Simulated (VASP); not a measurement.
# A VASP study of Cr2SbP (r2SCAN + D3(BJ) + U): structure first, properties next, part 2 of 2

Aim: relax Cr2SbP, then compute properties on the relaxed cell. The cell is invented: it takes the structure of a Materials Project entry for Cr2SbAs (space group 187 there), with some of its atoms replaced by other elements, volume scaled by an estimate. It may not be a known or stable phase.

VASP 6.6.1, plane waves and PAW; the level of theory is named at each step.

So far, moment of the cell, from the last line of the log (μB): step 2 (rough relaxation of the start cell) 7.12; step 3 (full relaxation (r2SCAN + D3(BJ) + U)) 7.31. The relaxed cell has a = 3.577, c = 7.117 Å (conventional setting).

### Step 6. Density of states (r2SCAN + D3(BJ) + U)

Here the states are counted by energy and projected on the atoms. The mesh is finer than in the run before.

File INCAR:

```
SYSTEM = Cr2SbP
PREC = Accurate
ENCUT = 400
EDIFF = 1E-06
NELM = 100
ISMEAR = -5
SIGMA = 0.05
LREAL = .FALSE.
ALGO = Normal
METAGGA = R2SCAN
IVDW = 12
VDW_S6 = 1
VDW_S8 = 0.78981345
VDW_A1 = 0.49484001
VDW_A2 = 5.73083694
LASPH = .TRUE.
NBANDS = 38
ISPIN = 2
MAGMOM = -0.176 3.981 3.981 -0.478
LDAU = .TRUE.
LDAUTYPE = 2
LDAUL = -1 2 -1
LDAUU = 0 6.2 0
LDAUJ = 0 0 0
LDAUPRINT = 1
LMAXMIX = 4
LORBIT = 11
LWAVE = .FALSE.
LCHARG = .FALSE.
KPAR = 2
NEDOS = 2001
```

File POSCAR:

```
Cr2SbP
1.0
    3.5773215348     -0.0000000376      0.0000000000
   -1.7886603286      3.0980508534      0.0000000000
    0.0000000000      0.0000000000      7.1173283687
Sb Cr P
1 2 1
Direct
    0.0000000000      0.0000000000      0.0000000000
    0.6666666700      0.3333333300      0.7078437096
    0.6666666700      0.3333333300      0.2921562904
    0.3333333300      0.6666666700      0.5000000000
```

File KPOINTS:

```
Automatic mesh
0
Gamma
11 11 5
0 0 0
```

PAW data sets: Sb, Cr_pv and P (PBE family, release 64).

Started as:

```
$ mpirun -np 2 vasp_std
```

Wall time 2.7 min (2 MPI ranks of Intel Xeon 6975P-C (Granite Rapids), shared host); peak memory 0.57 GiB.

With tetrahedra the forces and stress of a metal are not exact derivatives of the energy.

Numbers from this step:

```
SCF cycles                                        : 19
irreducible k-points                              : 48
free energy (TOTEN)                               : -60.3499 eV
Fermi energy                                      : 7.209 eV
pressure                                          : -0.09829 GPa
moment of the cell, from the last line of the log : 7.177 μB
DOS at the Fermi level                            : 1.735 states/eV/cell
```

Spin moment in the PAW sphere by atom:

| atom | spin moment in the PAW sphere (μB) |
| --- | --- |
| Sb1 | -0.22 |
| Cr2 | 3.97 |
| Cr3 | 3.97 |
| P4 | -0.48 |

The density of states has structure finer than the step of the table below, so its rows give means over 0.5 eV, whole bins alone (the curve runs from -12.0 to 2.90 eV). Peaks (eV: height): total up -3.01: 6.36; total down -10.54: 1.74, -4.23: 1.80, -3.01: 1.56, -1.93: 2.66; Cr d up -3.69: 4.36, -3.55: 4.12, -3.21: 3.53, -3.01: 4.73; Cr d down -1.93: 0.205; P p up -3.69: 0.200, -3.01: 0.316, -2.54: 0.194, 1.81: 0.180.

States under -12.0 eV and over 2.9 eV are left out; left out, since it exceeds the total: Cr s up. Table of density of states by energy, zero at the Fermi level; means over each step; 7 of 13 lines; values in states/eV/cell:

| energy (eV) | total up | total down | Cr d up | Cr d down | P p up | P p down | Sb p down |
| --- | --- | --- | --- | --- | --- | --- | --- |
| -11.5 | 0.238 | 0.439 | 9.0e-4 | 0.00207 | 3.8e-4 | 0.00114 | 0.00116 |
| -11.0 | 0.403 | 0.773 | 0.00403 | 0.00716 | 0.00103 | 0.00179 | 0.00245 |
| -10.5 | 0.716 | 1.19 | 0.0162 | 0.0209 | 0.00174 | 0.00122 | 0.00366 |
| -10.0 | 1.25 | 0.365 | 0.0641 | 0.00392 | 0.00165 | 2.0e-4 | 0.00399 |
| -9.5 | 0.566 | 0.562 | 0.0261 | 0.00651 | 3.2e-4 | 3.4e-4 | 0.00395 |
| -9.0 | 0.650 | 0.399 | 0.0253 | 0.00478 | 3.5e-4 | 2.1e-4 | 0.00142 |
| -8.5 | 0.144 | 0 | 0.00636 | 0 | 1.8e-5 | 0 | 0 |
| -8.0 | 0 | 0 | 0 | 0 | 0 | 0 | 0 |
| -7.5 | 0 | 0 | 0 | 0 | 0 | 0 | 0 |
| -7.0 | 0 | 0 | 0 | 0 | 0 | 0 | 0 |
| -6.5 | 0.00150 | 0 | 1.9e-4 | 0 | 1.3e-4 | 0 | 0 |
| -6.0 | 0.249 | 0 | 0.0617 | 0 | 0.0201 | 0 | 0 |
| -5.5 | 1.04 | 0.0532 | 0.326 | 5.0e-4 | 0.0925 | 0.00568 | 0.00639 |
| -5.0 | 1.62 | 0.558 | 0.621 | 0.0110 | 0.129 | 0.0679 | 0.0754 |
| -4.5 | 2.87 | 1.35 | 1.88 | 0.0297 | 0.119 | 0.204 | 0.153 |
| -4.0 | 2.86 | 1.06 | 1.89 | 0.0285 | 0.0919 | 0.152 | 0.134 |
| -3.5 | 4.46 | 0.568 | 3.28 | 0.0194 | 0.0905 | 0.107 | 0.0553 |
| -3.0 | 4.13 | 1.22 | 3.13 | 0.0433 | 0.178 | 0.237 | 0.128 |
| -2.5 | 2.85 | 1.09 | 1.92 | 0.0513 | 0.156 | 0.220 | 0.127 |
| -2.0 | 2.13 | 1.64 | 1.41 | 0.121 | 0.0840 | 0.291 | 0.267 |
| -1.5 | 1.05 | 1.77 | 0.621 | 0.150 | 0.0355 | 0.406 | 0.237 |
| -1.0 | 0.688 | 0.837 | 0.371 | 0.0761 | 0.0302 | 0.196 | 0.116 |
| -0.5 | 0.818 | 0.476 | 0.397 | 0.0414 | 0.0485 | 0.0694 | 0.106 |
| 0.0 | 1.11 | 0.430 | 0.529 | 0.0298 | 0.0718 | 0.00621 | 0.153 |
| 0.5 | 1.21 | 0.344 | 0.478 | 0.0254 | 0.107 | 0.00191 | 0.128 |
| 1.0 | 1.37 | 0.246 | 0.467 | 0.0212 | 0.120 | 0.00151 | 0.0938 |
| 1.5 | 1.21 | 0.194 | 0.368 | 0.0195 | 0.138 | 0.00159 | 0.0759 |
| 2.0 | 1.13 | 0.141 | 0.304 | 0.0162 | 0.144 | 0.00151 | 0.0572 |
| 2.5 | 0.807 | 0.317 | 0.143 | 0.0857 | 0.0866 | 0.00320 | 0.0145 |

Force by atom:

| atom | x (eV/Å) | y (eV/Å) | z (eV/Å) | size |
| --- | --- | --- | --- | --- |
| Sb1 | 0.0000 | 0.0000 | 0.0000 | 0.0000 |
| Cr2 | 0.0000 | 0.0000 | 0.0678 | 0.0678 |
| Cr3 | 0.0000 | 0.0000 | -0.0678 | 0.0678 |
| P4 | 0.0000 | 0.0000 | 0.0000 | 0.0000 |

The finer mesh and the other smearing move the Fermi level by -0.01 eV from the 7×7×3 run, a small shift, which tests the Fermi level alone. Of the states within 0.3 eV of the Fermi level, the largest shares in the PAW spheres are Cr d 36 %, Sb p 10 % and P p 5 %. The rest lies in smaller channels or between the spheres.

### Step 7. Band structure (r2SCAN + D3(BJ) + U + SOC)

This step: r2SCAN with D3(BJ), DFT+U (Cr d 6.2 eV), spin-orbit coupling, spin-polarised from a ferromagnetic start; plane waves and PAW (Sb, Cr_pv, P); invented cell (VASP 6.6.1).

Levels along the symmetry lines show where the bands peak and cross; KPOINTS_OPT computes them in the converged potential. Spin-orbit coupling needs spinors and the noncollinear program, where each band holds one electron.

INCAR, as its differences from that of step 6:

```diff
@@ -5,3 +5,3 @@
 NELM = 100
-ISMEAR = -5
+ISMEAR = -1
 SIGMA = 0.05
@@ -16,5 +16,9 @@
 LASPH = .TRUE.
-NBANDS = 38
-ISPIN = 2
-MAGMOM = -0.176 3.981 3.981 -0.478
+LNONCOLLINEAR = .TRUE.
+MAGMOM = 0 0 -0.176 0 0 3.981 0 0 3.981 0 0 -0.478
+NBANDS = 46
+GGA_COMPAT = .FALSE.
+LSORBIT = .TRUE.
+LORBMOM = .TRUE.
+ISYM = -1
 LDAU = .TRUE.
@@ -30,2 +34 @@
 KPAR = 2
-NEDOS = 2001
```

POSCAR is that of step 6.

File KPOINTS:

```
Automatic mesh
0
Gamma
6 6 3
0 0 0
```

File KPOINTS_OPT:

```
Line mode
16
Line-mode
Reciprocal
  0.00000000   0.00000000   0.00000000 GAMMA
  0.50000000   0.00000000   0.00000000 M

  0.50000000   0.00000000   0.00000000 M
  0.33333333   0.33333333   0.00000000 K

  0.33333333   0.33333333   0.00000000 K
  0.00000000   0.00000000   0.00000000 GAMMA

  0.00000000   0.00000000   0.00000000 GAMMA
  0.00000000   0.00000000   0.50000000 A

  0.00000000   0.00000000   0.50000000 A
  0.50000000   0.00000000   0.50000000 L

  0.50000000   0.00000000   0.50000000 L
  0.33333333   0.33333333   0.50000000 H

  0.33333333   0.33333333   0.50000000 H
  0.00000000   0.00000000   0.50000000 A

  0.50000000   0.00000000   0.50000000 L
  0.50000000   0.00000000   0.00000000 M

  0.33333333   0.33333333   0.00000000 K
  0.33333333   0.33333333   0.50000000 H
```

Started as:

```
$ mpirun -np 2 vasp_ncl
```

It took 63 min on 2 MPI ranks; peak memory 1.6 GiB.

The electronic loop ended without reaching EDIFF, so its numbers are not used.

### Step 8. What came out

```
relaxed volume                            : 19.72 Å³/atom
relaxed conventional cell a, b, c         : 3.577, 3.577, 7.117 Å; angles 90.0, 90.0, 120.0°
space group after relaxing, within 0.02 Å : P-6m2 (No. 187)
moment of the cell (11×11×5 mesh)         : 7.18 μB
largest site moment (11×11×5 mesh)        : 3.97 μB on Cr2
band gap                                  : none, a metal
DOS at the Fermi level                    : 1.73 states/eV/cell
```

What this shows: With r2SCAN + D3(BJ) + U, Cr2SbP relaxes to 19.72 Å³/atom in space group P-6m2, comes out as a metal and keeps moments of up to 3.97 μB (11×11×5 mesh). Not obtained: band structure (r2SCAN + D3(BJ) + U + SOC), because the run did not converge. Bands along the symmetry lines (r2SCAN + D3(BJ) + U), spin up: Of the bands kept, 3 cross the Fermi level on this path. Bands along the symmetry lines (r2SCAN + D3(BJ) + U), spin down: Of the bands kept, 2 cross the Fermi level on this path. Spin-orbit coupling is left out, and with elements this heavy it would split and shift bands near the Fermi level. The k-sampling is coarse for a metal, so the Fermi level, moments, pressures and the shape of the cell carry errors. Only the typed magnetic starts were tried, so the magnetic ground state may differ and with it the other results. In such a metal, moments, volume and the states at the Fermi level hinge on the chosen U. No search among competing phases was made. All values are for a static lattice at zero temperature.

[Lines on the potential files, build, host, timing and source positions are cut from VASP's logs without a mark.]

[Logs are printed without paths, hosts, clocks, repeated set-up lines and the standing remarks that a program may print on its own settings, such as how far it seeks lower states.]

[Hosts, paths, dates, database ids (printed as entryN), source tags and the programs' standing remarks are cut or masked in the printed files.]

[A measured line is paired with the nearest computed mode of its activity, which favours agreement.]

[In band tables of VASP the shares of atoms and orbitals are scaled to a sum of 1 inside the atoms' spheres.]
